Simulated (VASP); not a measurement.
# MnCoGe (P6_3/mmc) in VASP: notebook, part 2 of 3

VASP 6.6.1. Earlier steps stand in the parts before.

### 3 Single point, PBEsol, collinear spin, ferrimagnetic start

This run uses another cell than the first one, of 12.43 Å³/atom.

Contents of INCAR:

```
ALGO     = Normal         # electronic algorithm
EDIFF    = 1E-7           # SCF threshold, eV
ENCUT    = 520            # plane-wave cutoff, eV
GGA      = PS             # functional
ISIF     = 2              # what is computed and relaxed
ISMEAR   = -1             # smearing method
ISPIN    = 2              # spin polarisation
LASPH    = T              # aspherical terms in the spheres
LCHARG   = F              # write CHGCAR
LMAXMIX  = 4              # l up to which the mixer works
LORBIT   = 11             # projections on sites
LREAL    = F              # projectors in reciprocal space
LWAVE    = F              # write WAVECAR
MAGMOM   = 0 0 2 -1 4 -2  # initial moments
NBANDS   = 49             # bands
NELM     = 150            # most SCF steps
PREC     = Accurate       # precision mode
SIGMA    = 0.05           # smearing width, eV
```

Contents of KPOINTS:

```
k-points
0
Gamma
  8 8 5
```

Contents of POSCAR:

```
MnCoGe
1.0
    4.0911399262      0.0000000000      0.0000000000
   -2.0455699631      3.5430311065      0.0000000000
    0.0000000000      0.0000000000      5.1438820000
Ge Co Mn
2 2 2
Direct
    0.3333333333      0.6666666667      0.2500000000
    0.6666666667      0.3333333333      0.7500000000
    0.6666666667      0.3333333333      0.2500000000
    0.3333333333      0.6666666667      0.7500000000
    0.0000000000      0.0000000000      0.5000000000
    0.0000000000      0.0000000000      0.0000000000
```

Potentials or basis: VASP PAW PBE potentials, release 64 (Ge_d, Co, Mn_pv).

The run is started by

```bash
$ cat potpaw_PBE.64/Ge_d/POTCAR potpaw_PBE.64/Co/POTCAR potpaw_PBE.64/Mn_pv/POTCAR > POTCAR
$ mpirun -np 1 vasp_std > vasp.out
```

OUTCAR:

```text
EDIFF = 1E-7
   ENCUT = 520
   GGA = PS
   ISIF = 2
   ISMEAR = -1
   ISPIN = 2
   LASPH = T
   LORBIT = 11
   LREAL = F
   NELM = 150
   PREC = Accurate

 ion  position               nearest neighbor table
   1  0.333  0.667  0.250-   3 2.36   3 2.36   3 2.36   4 2.57   4 2.57   5 2.69   6 2.69   6 2.69
                             5 2.69   6 2.69   5 2.69
   2  0.667  0.333  0.750-   4 2.36   4 2.36   4 2.36   3 2.57   3 2.57   5 2.69   6 2.69   5 2.69
                             6 2.69   5 2.69   6 2.69
   3  0.667  0.333  0.250-   1 2.36   1 2.36   1 2.36   2 2.57   2 2.57   5 2.69   6 2.69   5 2.69
                             6 2.69   5 2.69   6 2.69
   4  0.333  0.667  0.750-   2 2.36   2 2.36   2 2.36   1 2.57   1 2.57   5 2.69   6 2.69   6 2.69
                             5 2.69   6 2.69   5 2.69
   5  0.000  0.000  0.500-   6 2.57   6 2.57   3 2.69   4 2.69   1 2.69   2 2.69   1 2.69   4 2.69
                             2 2.69   3 2.69   2 2.69   3 2.69   1 2.69   4 2.69
   6  0.000  0.000  0.000-   5 2.57   5 2.57   3 2.69   4 2.69   1 2.69   2 2.69   1 2.69   4 2.69
                             2 2.69   3 2.69   2 2.69   3 2.69   1 2.69   4 2.69

  LATTYP: Found a hexagonal cell.
 ALAT       =     4.0911399262
 C/A-ratio  =     1.2573224316

  Lattice vectors:

 A1 = (   4.0911399262,   0.0000000000,   0.0000000000)
 A2 = (  -2.0455699631,   3.5430311065,   0.0000000000)
[... 2674 lines left out ...]
  external PRESSURE =     -77.6294916 kB  Pullay stress =       0.0000000 kB

 VOLUME and BASIS-vectors are now :
 -----------------------------------------------------------------------------
  energy-cutoff  :      520.00
  volume of cell :       74.56
      direct lattice vectors                 reciprocal lattice vectors
     4.091139926  0.000000000  0.000000000     0.244430652  0.141122103  0.000000000
    -2.045569963  3.543031106  0.000000000     0.000000000  0.282244206  0.000000000
     0.000000000  0.000000000  5.143882000     0.000000000  0.000000000  0.194405704

 POSITION                                       TOTAL-FORCE (eV/Angst)
 -----------------------------------------------------------------------------------
     -0.00000      2.36202      1.28597         0.000000     -0.000000      0.000082
      2.04557      1.18101      3.85791         0.000000      0.000000     -0.000081
      2.04557      1.18101      1.28597        -0.000000     -0.000000      0.000314
     -0.00000      2.36202      3.85791        -0.000000      0.000000      0.000155
      0.00000      0.00000      2.57194        -0.000000     -0.000000     -0.000223
      0.00000      0.00000      0.00000        -0.000000     -0.000000     -0.000247
 -----------------------------------------------------------------------------------
    total drift:                                0.000000     -0.000000     -0.000151

  FREE ENERGIE OF THE ION-ELECTRON SYSTEM (eV)
  ---------------------------------------------------
  free  energy   TOTEN  =       -45.9137239202 eV

  energy  without entropy=      -45.8729571936  energy(sigma->0) =      -45.89334056

 total charge

# of ion       s       p       d       tot
------------------------------------------
    1        1.089   1.294  10.112  12.495
    2        1.089   1.294  10.112  12.495
    3        0.441   0.498   7.480   8.419
    4        0.441   0.498   7.480   8.419
    5        0.296   6.297   5.064  11.657
    6        0.296   6.297   5.064  11.657
--------------------------------------------------
tot          3.653  16.179  45.312  65.144

 magnetization (x)

# of ion       s       p       d       tot
------------------------------------------
    1       -0.000   0.000  -0.000   0.000
    2        0.000   0.000   0.000   0.000
    3        0.000  -0.000   0.000   0.000
    4       -0.000  -0.000  -0.000  -0.000
    5        0.025   0.036   2.804   2.866
    6       -0.025  -0.036  -2.804  -2.866
--------------------------------------------------
tot          0.000   0.000  -0.000  -0.000
```

It took 5.3 min on 1 thread of AMD EPYC 7R13 (Zen 3), shared host; peak memory 0.33 GiB.

Results:

```
Free energy                                           : -45.9137 eV
Pressure                                              : -7.8 GPa
Band gap on the k mesh                                : zero (filled and empty bands overlap)
Net moment                                            : 0.00 μB per cell
Site moments                                          : Ge +0.00; Co +0.00, -0.00; Mn +2.87, -2.87 μB
Valence electrons inside the program's atomic spheres : Ge 12.49; Co 8.42; Mn 11.66
```

Levels at points of the mesh, in eV from the Fermi level:
Spin up:
| k point | band 34 | band 35 | band 36 | band 37 | band 38 | band 39 |
| --- | --- | --- | --- | --- | --- | --- |
| (0.00, 0.00, 0.00) | -0.38 | 0.57 | 0.57 | 0.86 | 0.86 | 1.86 |
| (0.50, 0.00, 0.00) | -0.89 | -0.81 | -0.36 | -0.33 | 0.34 | 0.37 |
Spin down:
| k point | band 34 | band 35 | band 36 | band 37 | band 38 | band 39 |
| --- | --- | --- | --- | --- | --- | --- |
| (0.00, 0.00, 0.00) | -0.38 | 0.57 | 0.57 | 0.86 | 0.86 | 1.86 |
| (0.50, 0.00, 0.00) | -0.89 | -0.81 | -0.36 | -0.33 | 0.34 | 0.37 |

Caveat: the cell stands under tension; the PAW data sets were made with another functional, which shifts forces and pressure a little.

### 4 Single point, PBEsol, collinear spin, ferromagnetic start

This run uses another cell than the first one, of 12.43 Å³/atom.

Contents of INCAR:

```
PREC = Accurate
ENCUT = 520
EDIFF = 1E-6
ISMEAR = -1
SIGMA = 0.05
LREAL = False
LASPH = True
NELM = 150
ALGO = Normal
ISIF = 2
LWAVE = False
LCHARG = True
ISPIN = 2
MAGMOM = 0 0 1.5 1.5 3 3
LORBIT = 11
NUPDOWN = 9.0
LMAXMIX = 4
GGA = PS
LELF = True
LVHAR = True
NBANDS = 49
```

Contents of KPOINTS:

```
regular mesh
0
Gamma
  6 6 5
```

POSCAR is that of step 3.

Potentials or basis: VASP PAW PBE potentials, release 64 (Ge_d, Co, Mn_pv).

The run is started by

```bash
$ cat potpaw_PBE.64/Ge_d/POTCAR potpaw_PBE.64/Co/POTCAR potpaw_PBE.64/Mn_pv/POTCAR > POTCAR
$ mpirun -np 1 vasp_std > vasp.out
```

OUTCAR:

```text
PREC = Accurate
   ENCUT = 520
   EDIFF = 1E-6
   ISMEAR = -1
   LREAL = False
   LASPH = True
   NELM = 150
   ISIF = 2
   ISPIN = 2
   LORBIT = 11
   NUPDOWN = 9.0
   GGA = PS

 ion  position               nearest neighbor table
   1  0.333  0.667  0.250-   3 2.36   3 2.36   3 2.36   4 2.57   4 2.57   5 2.69   6 2.69   6 2.69
                             5 2.69   6 2.69   5 2.69
   2  0.667  0.333  0.750-   4 2.36   4 2.36   4 2.36   3 2.57   3 2.57   5 2.69   6 2.69   5 2.69
                             6 2.69   5 2.69   6 2.69
   3  0.667  0.333  0.250-   1 2.36   1 2.36   1 2.36   2 2.57   2 2.57   5 2.69   6 2.69   5 2.69
                             6 2.69   5 2.69   6 2.69
   4  0.333  0.667  0.750-   2 2.36   2 2.36   2 2.36   1 2.57   1 2.57   5 2.69   6 2.69   6 2.69
                             5 2.69   6 2.69   5 2.69
   5  0.000  0.000  0.500-   6 2.57   6 2.57   3 2.69   4 2.69   1 2.69   2 2.69   1 2.69   4 2.69
                             2 2.69   3 2.69   2 2.69   3 2.69   1 2.69   4 2.69
   6  0.000  0.000  0.000-   5 2.57   5 2.57   3 2.69   4 2.69   1 2.69   2 2.69   1 2.69   4 2.69
                             2 2.69   3 2.69   2 2.69   3 2.69   1 2.69   4 2.69

  LATTYP: Found a hexagonal cell.
 ALAT       =     4.0911399262
 C/A-ratio  =     1.2573224316

  Lattice vectors:

 A1 = (   4.0911399262,   0.0000000000,   0.0000000000)
 A2 = (  -2.0455699631,   3.5430311065,   0.0000000000)
 A3 = (   0.0000000000,   0.0000000000,   5.1438820000)

Analysis of symmetry for initial positions (statically):
=====================================================================
 Subroutine PRICEL returns:
 Original cell was already a primitive cell.

 Routine SETGRP: Setting up the symmetry group for a
 hexagonal supercell.

 Subroutine GETGRP returns: Found 24 space group operations
 (whereof 12 operations were pure point group operations)
 out of a pool of 24 trial point group operations.

The static configuration has the point symmetry D_3d.
 The point group associated with its full space group is D_6h.

Analysis of symmetry for dynamics (positions and initial velocities):
=====================================================================
 Subroutine PRICEL returns:
 Original cell was already a primitive cell.

 Routine SETGRP: Setting up the symmetry group for a
 hexagonal supercell.

 Subroutine GETGRP returns: Found 24 space group operations
 (whereof 12 operations were pure point group operations)
 out of a pool of 24 trial point group operations.

The dynamic configuration has the point symmetry D_3d.
 The point group associated with its full space group is D_6h.

Analysis of structural, dynamic, and magnetic symmetry:
=====================================================================
 Subroutine PRICEL returns:
 Original cell was already a primitive cell.

 Routine SETGRP: Setting up the symmetry group for a
 hexagonal supercell.

 Subroutine GETGRP returns: Found 24 space group operations
 (whereof 12 operations were pure point group operations)
 out of a pool of 24 trial point group operations.

The overall configuration has the point symmetry D_3d.
 The point group associated with its full space group is D_6h.

 Subroutine INISYM returns: Found 24 space group operations
 (whereof 12 operations are pure point group operations),
[... 103 lines left out ...]
   NSW    =      0    number of steps for IOM
   IBRION =     -1    ionic relax: 0-MD 1-quasi-New 2-CG
   NFREE  =      0    steps in history (QN), initial steepest desc. (CG)
   ISIF   =      2    stress and relaxation
   ISYM   =      2    0-nonsym 1-usesym 2-fastsym
   POTIM  = 0.5000    time-step for ionic-motion
   TEBEG  =    0.0;   TEEND  =   0.0 temperature during run
   PSTRESS=    0.0 pullay stress
   NELECT =      72.0000    total number of electrons
   NUPDOWN=       9.0000    fix difference up-down
   EMIN   =  10.00;   EMAX   =-10.00  energy-range for DOS
   EFERMI =   0.00;   METHOD = LEGACY
   ISMEAR =    -1;   SIGMA  =   0.05  broadening in eV -4-tet -1-fermi 0-gaus
   EFERMI_NEDOS =   21; number of points for ismear=-14 and -15
   IALGO  =     38    algorithm
   IMIX   =      4    mixing-type and parameters
     AMIX     =   0.40;   BMIX     =  1.00
     AMIX_MAG =   1.60;   BMIX_MAG =  1.00
  volume/ion in A,a.u.               =      12.43        83.86
  Fermi-wavevector in a.u.,A,eV,Ry     =   1.618138  3.057837 35.625096  2.618371
  Thomas-Fermi vector in A             =   2.712450
   LORBIT       =     11    0 simple, 1 ext, 2 COOP (PROOUT), +10 PAW based schemes
   GGA     = PS    functional components
   LHFCALC =     F    Hartree Fock is set to
   AEXX    =    0.0000 exact exchange contribution
   IVDW    =     0    specifies the selected vdW correction
   LEPSILON=     F    determine dielectric tensor
   LRPA    =     F    only Hartree local field effects (RPA)
 spin polarized calculation
  energy-cutoff  :      520.00
  volume of cell :       74.56
 maximum number of plane-waves:      2029
   NGX = 15   NGY = 15   NGZ = 19

 number of electron      71.9999981 magnetization       9.0000006

 Free energy of the ion-electron system (eV)
  ---------------------------------------------------
  ext. energy  EPLUGINS =         0.00000000
  ---------------------------------------------------
  free energy    TOTEN  =       -45.50791880 eV

  energy without entropy =      -45.47919326  energy(sigma->0) =      -45.49355603

 E-fermi :   9.5259     XC(G=0): -13.2234

 val. band max:       10.3416789517   @ k =   0.1667   0.0000   0.0000
 cond. band min:       9.5512835345   @ k =   0.3333   0.3333   0.0000
 fundamental gap:     -0.7903954172
 Fermi energy:        10.3490705758

 spin component 1

 k-point     1 :       0.0000    0.0000    0.0000
  band No.  band energies     occupation
      1     -39.6943      1.00000
      2     -39.6121      1.00000
      3     -39.6121      1.00000
      4     -39.5828      1.00000
      5     -39.5828      1.00000
      6     -39.4160      1.00000
[... 1060 lines left out ...]
     47      17.1978      0.00000
     48      17.6440      0.00000
 Fermi energy:         9.5259364638

 spin component 2

 k-point     1 :       0.0000    0.0000    0.0000
  band No.  band energies     occupation
      1     -36.2240      1.00000
      2     -36.0939      1.00000
      3     -36.0939      1.00000
      4     -36.0596      1.00000
      5     -36.0596      1.00000
      6     -35.9146      1.00000
[... 1060 lines left out ...]
     47      18.0558      0.00000
     48      18.4439      0.00000
 [bands above 48 left out]

------------------------ aborting loop because EDIFF is reached ----------------------------------------

  FORCE on cell =-STRESS in cart. coord.  units (eV):
  Direction    XX          YY          ZZ          XY          YZ          ZX
  --------------------------------------------------------------------------------------
  -------------------------------------------------------------------------------------
  Total       -1.3172517     -1.3172517      1.9829304      0.0000000     -0.0000000      0.0000000
  in kB      -28.3053844    -28.3053844     42.6096292      0.0000000     -0.0000000      0.0000000
  external PRESSURE =      -4.6670466 kB  Pullay stress =       0.0000000 kB

 VOLUME and BASIS-vectors are now :
 -----------------------------------------------------------------------------
  energy-cutoff  :      520.00
  volume of cell :       74.56
      direct lattice vectors                 reciprocal lattice vectors
     4.091139926  0.000000000  0.000000000     0.244430652  0.141122103  0.000000000
    -2.045569963  3.543031106  0.000000000     0.000000000  0.282244206  0.000000000
     0.000000000  0.000000000  5.143882000     0.000000000  0.000000000  0.194405704

 POSITION                                       TOTAL-FORCE (eV/Angst)
 -----------------------------------------------------------------------------------
     -0.00000      2.36202      1.28597        -0.000000      0.000000      0.000000
      2.04557      1.18101      3.85791         0.000000      0.000000      0.000000
      2.04557      1.18101      1.28597        -0.000000     -0.000000      0.000000
     -0.00000      2.36202      3.85791         0.000000      0.000000     -0.000000
      0.00000      0.00000      2.57194         0.000000      0.000000      0.000000
      0.00000      0.00000      0.00000         0.000000      0.000000      0.000000
 -----------------------------------------------------------------------------------
    total drift:                                0.000000     -0.000000      0.000000

  FREE ENERGIE OF THE ION-ELECTRON SYSTEM (eV)
  ---------------------------------------------------
  free  energy   TOTEN  =       -45.5079187977 eV

  energy  without entropy=      -45.4791932568  energy(sigma->0) =      -45.49355603

 total charge

# of ion       s       p       d       tot
------------------------------------------
    1        1.088   1.316  10.105  12.508
    2        1.088   1.316  10.105  12.508
    3        0.442   0.496   7.465   8.403
    4        0.442   0.496   7.465   8.403
    5        0.297   6.288   5.087  11.672
    6        0.297   6.288   5.087  11.672
--------------------------------------------------
tot          3.653  16.200  45.314  65.166

 magnetization (x)

# of ion       s       p       d       tot
------------------------------------------
    1       -0.005  -0.066   0.014  -0.057
    2       -0.005  -0.066   0.014  -0.057
    3       -0.004   0.010   1.072   1.078
    4       -0.004   0.010   1.072   1.078
    5        0.018   0.036   3.294   3.347
    6        0.018   0.036   3.294   3.347
--------------------------------------------------
tot          0.017  -0.041   8.760   8.737
```

Run time: 4.2 min. Hardware: 1 thread of AMD EPYC 7R13, shared host; peak memory 0.25 GiB.

Results:

```
Free energy                                           : -45.5079 eV
Pressure                                              : -0.5 GPa
Net moment                                            : 9.00 μB per cell
Site moments                                          : Ge -0.06; Co +1.08; Mn +3.35 μB
Valence electrons inside the program's atomic spheres : Ge 12.51; Co 8.40; Mn 11.67
```

Stress tensor (GPa, compression positive):
```
-2.83  0.00  0.00
 0.00 -2.83  0.00
 0.00  0.00  4.26
```

Caveat: the PAW data sets were made with another functional, which shifts forces and pressure a little; the total moment is fixed, so each spin has its own Fermi level.

### 5 Single point, PBEsol, collinear spin, ferromagnetic start

This run uses another cell than the first one, of 12.43 Å³/atom.

Contents of INCAR:

```
SYSTEM = MnCoGe
  PREC = Accurate
  ENCUT = 520
  EDIFF = 1E-6
  ISMEAR = -1
  SIGMA = 0.05
  LREAL = .False.
  LASPH = .True.
  NELM = 150
  ALGO = Normal
  ISIF = 2
  LWAVE = .False.
  LCHARG = .False.
  ISPIN = 2
  MAGMOM = 0 0 2 2 4 4
  LORBIT = 11
  NUPDOWN = 12.0
  LMAXMIX = 4
  GGA = PS
  NBANDS = 49
```

Contents of KPOINTS:

```
regular mesh
0
Gamma
  6 6 5
  0 0 0
```

POSCAR is that of step 4.

The run is started by

```bash
$ cat potpaw_PBE.64/Ge_d/POTCAR potpaw_PBE.64/Co/POTCAR potpaw_PBE.64/Mn_pv/POTCAR > POTCAR
$ mpirun -np 1 vasp_std > vasp.out
```

Wall time 3.8 min (1 thread of AMD EPYC 7R13, shared host); peak memory 0.25 GiB.

Results (log left out):

```
Free energy                                           : -43.2174 eV
Pressure                                              : 15.1 GPa
Net moment                                            : 12.00 μB per cell
Site moments                                          : Ge +0.12; Co +1.83; Mn +3.75 μB
Valence electrons inside the program's atomic spheres : Ge 12.57; Co 8.34; Mn 11.67
```

Stress tensor (GPa, compression positive):
```
14.30  0.00  0.00
 0.00 14.30  0.00
 0.00  0.00 16.82
```

Caveat: the cell stands under pressure; the PAW data sets were made with another functional, which shifts forces and pressure a little; the total moment is fixed, so each spin has its own Fermi level.

[end of part 2 of 3]
